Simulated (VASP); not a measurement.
# InAg3 (Cmmm) in VASP: notebook, part 2 of 2

VASP 6.6.1.

## 3. Single point, PBEsol

This run uses another cell than the first one, of 19.86 Å³/atom.

Contents of INCAR:

```
  PREC = Accurate
  ENCUT = 520
  EDIFF = 1E-6
  ISMEAR = -1
  SIGMA = 0.05
  LREAL = False
  LASPH = True
  NELM = 60
  ALGO = Fast
  ISIF = 2
  LWAVE = False
  LCHARG = True
  GGA = PS
  LELF = True
  LVHAR = True
  NBANDS = 31
```

Contents of KPOINTS:

```
Automatic mesh
0
Gamma
  10 10 3
```

Contents of POSCAR:

```
InAg3
1.0
    1.5519040000     -2.5961510000      0.0000000000
    1.5519040000      2.5961510000      0.0000000000
    0.0000000000      0.0000000000      9.8599540000
In Ag
1 3
Direct
    0.0000000000      0.0000000000      0.0000000000
    0.5000000000      0.5000000000      0.2571290000
    0.0000000000      0.0000000000      0.5000000000
    0.5000000000      0.5000000000      0.7428710000
```

Potentials or basis: VASP PAW PBE potentials, release 64 (In_d, Ag).

Run with:

```bash
$ cat potpaw_PBE.64/In_d/POTCAR potpaw_PBE.64/Ag/POTCAR > POTCAR
$ mpirun -np 1 vasp_std > vasp.out
```

Wall time 3.7 min (1 thread of Intel Xeon Platinum 8175M at 2.50GHz (Skylake/Cascade Lake), shared host); peak memory 0.29 GiB.

The run converged. Its results:

```
Free energy            : -12.5134 eV
Pressure               : -5.8 GPa
Largest force          : 0.106 eV/Å
Band gap on the k mesh : zero (bands 23 and 24 overlap by 4.36 eV)
```

Forces in eV/Å, atoms in the order of the input:
```
In   0.000  0.000  0.000
Ag   0.000  0.000  0.106
Ag   0.000  0.000  0.000
Ag   0.000  0.000 -0.106
```

Stress tensor (GPa, compression positive):
```
-5.11  0.00  0.00
 0.00 -5.93  0.00
 0.00  0.00 -6.22
```

Levels at points of the mesh, in eV from the Fermi level:
| k point | band 20 | band 21 | band 22 | band 23 | band 24 | band 25 | band 26 | band 27 |
| --- | --- | --- | --- | --- | --- | --- | --- | --- |
| (0.00, 0.00, 0.00) | -3.70 | -3.64 | -3.23 | -2.88 | -1.18 | 1.13 | 8.51 | 8.88 |
| (0.50, 0.00, 0.00) | -2.85 | -2.40 | -2.08 | -0.32 | 0.45 | 1.65 | 2.58 | 5.75 |
| (0.50, 0.50, 0.00) | -2.75 | -2.62 | -1.89 | 0.76 | 1.45 | 1.47 | 2.23 | 4.03 |

Caveat: the cell stands under tension; the PAW data sets were made with another functional, which shifts forces and pressure a little; spin-orbit coupling is left out, which moves the levels of the heavy elements.

## 4. Single point, PBEsol (19.86 Å³/atom)

This run uses another cell than the first one, of 19.86 Å³/atom.

Contents of INCAR:

```
SYSTEM = InAg3
  PREC = Accurate
  ENCUT = 520
  EDIFF = 1E-6
  ISMEAR = -1
  SIGMA = 0.05
  LREAL = .False.
  LASPH = .True.
  NELM = 100
  ALGO = Fast
  ISIF = 2
  LWAVE = .False.
  LCHARG = .False.
  GGA = PS
  NBANDS = 31
```

Contents of KPOINTS:

```
regular mesh
0
Gamma
  10 10 3
  0 0 0
```

POSCAR is that of step 3.

Potentials or basis: VASP PAW PBE potentials, release 64 (In_d, Ag).

Run with:

```bash
$ cat potpaw_PBE.64/In_d/POTCAR potpaw_PBE.64/Ag/POTCAR > POTCAR
$ mpirun -np 1 vasp_std > vasp.out
```

OUTCAR:

```text
SYSTEM = InAg3
   PREC = Accurate
   ENCUT = 520
   EDIFF = 1E-6
   ISMEAR = -1
   LREAL = .False.
   LASPH = .True.
   NELM = 100
   ISIF = 2
   GGA = PS

 ion  position               nearest neighbor table
   1  0.000  0.000  0.000-   2 2.97   4 2.97   2 2.97   4 2.97   2 3.63   4 3.63   2 3.63   4 3.63

   2  0.500  0.500  0.257-   3 2.85   3 2.85   1 2.97   1 2.97   3 3.53   3 3.53   1 3.63   1 3.63

   3  0.000  0.000  0.500-   2 2.85   4 2.85   2 2.85   4 2.85   2 3.53   4 3.53   2 3.53   4 3.53
[... 1020 lines left out ...]
  Direction    XX          YY          ZZ          XY          YZ          ZX
  --------------------------------------------------------------------------------------
  -------------------------------------------------------------------------------------
  Total       -2.5343237     -2.9391983     -3.0840544      0.0000000      0.0000000      0.0000000
  in kB      -51.1061283    -59.2706624    -62.1917723      0.0000000      0.0000000      0.0000000
  external PRESSURE =     -57.5228544 kB  Pullay stress =       0.0000000 kB

 VOLUME and BASIS-vectors are now :
 -----------------------------------------------------------------------------
  energy-cutoff  :      520.00
  volume of cell :       79.45
      direct lattice vectors                 reciprocal lattice vectors
     1.551904000 -2.596151000  0.000000000     0.322184877 -0.192592804  0.000000000
     1.551904000  2.596151000  0.000000000     0.322184877  0.192592804  0.000000000
     0.000000000  0.000000000  9.859954000     0.000000000  0.000000000  0.101420351

 POSITION                                       TOTAL-FORCE (eV/Angst)
 -----------------------------------------------------------------------------------
      0.00000      0.00000      0.00000        -0.000000      0.000000      0.000000
      1.55190      0.00000      2.53528        -0.000000      0.000000      0.105911
      0.00000      0.00000      4.92998         0.000000      0.000000      0.000000
      1.55190      0.00000      7.32467         0.000000      0.000000     -0.105911
 -----------------------------------------------------------------------------------
    total drift:                                0.000000     -0.000000      0.000000

  FREE ENERGIE OF THE ION-ELECTRON SYSTEM (eV)
  ---------------------------------------------------
  free  energy   TOTEN  =       -12.5134061494 eV

  energy  without entropy=      -12.5052204977  energy(sigma->0) =      -12.50931332
```

stdout:

```text
POSCAR found type information on POSCAR InAg
 POSCAR found :  2 types and       4 ions
 scaLAPACK will be used
 -----------------------------------------------------------------------------
|                                                                             |
|                                                                             |
|     You enforced a specific xc type in the INCAR file but a different       |
|     I HOPE YOU KNOW WHAT YOU ARE DOING!                                     |
|                                                                             |
 -----------------------------------------------------------------------------

 LDA part: xc-table for (Slater+PW92), standard interpolation
 POSCAR, INCAR and KPOINTS ok, starting setup
 FFT: planning ... GRIDC
 FFT: planning ... GRID_SOFT
 FFT: planning ... GRID
 WAVECAR not read
 entering main loop
```

Wall time 3.5 min (1 thread of Intel Xeon Platinum 8175M at 2.50GHz (Skylake/Cascade Lake), shared host); peak memory 0.29 GiB.

What came out:

| Item | Value |
| --- | --- |
| Free energy | -12.5134 eV |
| Pressure | -5.8 GPa |
| Largest force | 0.106 eV/Å |
| Band gap on the k mesh | zero (bands 23 and 24 overlap by 4.36 eV) |

Forces in eV/Å, atoms in the order of the input:
```
In   0.000  0.000  0.000
Ag   0.000  0.000  0.106
Ag   0.000  0.000  0.000
Ag   0.000  0.000 -0.106
```

Levels at points of the mesh, in eV from the Fermi level:
```tsv
k point	band 20	band 21	band 22	band 23	band 24	band 25	band 26	band 27
(0.00, 0.00, 0.00)	-3.70	-3.64	-3.23	-2.88	-1.18	1.13	8.51	8.88
(0.50, 0.00, 0.00)	-2.85	-2.40	-2.08	-0.32	0.45	1.65	2.58	5.75
(0.50, 0.50, 0.00)	-2.75	-2.62	-1.89	0.76	1.45	1.47	2.23	4.03
```

Caveat: the cell stands under tension; the PAW data sets were made with another functional, which shifts forces and pressure a little; spin-orbit coupling is left out, which moves the levels of the heavy elements.

## 5. Single point, PBEsol (20.26 Å³/atom)

This run uses another cell than the first one, of 20.26 Å³/atom.

Edit INCAR of step 4 so:

```diff
@@ -3,3 +3,3 @@
   ENCUT = 520
-  EDIFF = 1E-6
+  EDIFF = 1E-7
   ISMEAR = -1
@@ -8,3 +8,3 @@
   LASPH = .True.
-  NELM = 100
+  NELM = 60
   ALGO = Fast
```

KPOINTS is that of step 4.

Contents of POSCAR:

```
InAg3
1.0
    1.5621818095     -2.6133445540      0.0000000000
    1.5621818095      2.6133445540      0.0000000000
    0.0000000000      0.0000000000      9.9252536116
In Ag
1 3
Direct
    0.0000000000      0.0000000000      0.0000000000
    0.5000000000      0.5000000000      0.2571290000
    0.0000000000      0.0000000000      0.5000000000
    0.5000000000      0.5000000000      0.7428710000
```

Run with:

```bash
$ cat potpaw_PBE.64/In_d/POTCAR potpaw_PBE.64/Ag/POTCAR > POTCAR
$ mpirun -np 1 vasp_std > vasp.out
```

Wall time 4.9 min (1 thread of Intel Xeon Platinum 8175M at 2.50GHz (Skylake/Cascade Lake), shared host); peak memory 0.29 GiB.

The run converged. Its results:

| Item | Value |
| --- | --- |
| Free energy | -12.4514 eV |
| Pressure | -6.8 GPa |
| Largest force | 0.120 eV/Å |
| Band gap on the k mesh | zero (bands 23 and 24 overlap by 4.27 eV) |

Forces in eV/Å, atoms in the order of the input:
```
In   0.000  0.000  0.000
Ag   0.000  0.000  0.120
Ag   0.000  0.000  0.000
Ag   0.000  0.000 -0.120
```

Stress tensor (GPa, compression positive):
```
-6.30  0.00  0.00
 0.00 -6.87  0.00
 0.00  0.00 -7.34
```

Levels at points of the mesh, in eV from the Fermi level:
```tsv
k point	band 20	band 21	band 22	band 23	band 24	band 25	band 26	band 27
(0.00, 0.00, 0.00)	-3.66	-3.60	-3.21	-2.87	-1.12	1.08	8.40	8.76
(0.50, 0.00, 0.00)	-2.84	-2.34	-2.09	-0.26	0.46	1.61	2.53	5.66
(0.50, 0.50, 0.00)	-2.75	-2.54	-1.91	0.79	1.42	1.48	2.16	3.99
```

Caveat: the cell stands under tension; the PAW data sets were made with another functional, which shifts forces and pressure a little; spin-orbit coupling is left out, which moves the levels of the heavy elements.

## 6. Summary

| cell | further INCAR settings | gap on the mesh (eV) | pressure (GPa) | largest force (eV/Å) |
| --- | --- | --- | --- | --- |
| a = 3.004, b = 3.004, c = 9.794 Å, angles 90.0, 90.0, 118.3°, 4 atoms | ALGO = Fast; EDIFF = 1e-06; NBANDS = 31 | none | -4.5 | 0.09 |
| a = 3.025, b = 3.025, c = 9.860 Å, angles 90.0, 90.0, 118.3°, 4 atoms | ALGO = Fast; EDIFF = 1e-06; NBANDS = 31 | none | -5.8 | 0.11 |
| a = 3.045, b = 3.045, c = 9.925 Å, angles 90.0, 90.0, 118.3°, 4 atoms | ALGO = Fast; EDIFF = 1e-07; NBANDS = 31 | none | -6.8 | 0.12 |

Alike in all rows: task single point; level PBEsol; potentials or basis VASP PAW PBE potentials, release 64 (In_d, Ag); no spin polarisation; k mesh 10 × 10 × 3; cutoff (eV) 520; smearing fermi-dirac 0.05 eV.

Caveats: the cell stands under tension; the PAW data sets were made with another functional, which shifts forces and pressure a little; spin-orbit coupling is left out, which moves the levels of the heavy elements.

Absolute energies hang on the potentials; compare differences alone.
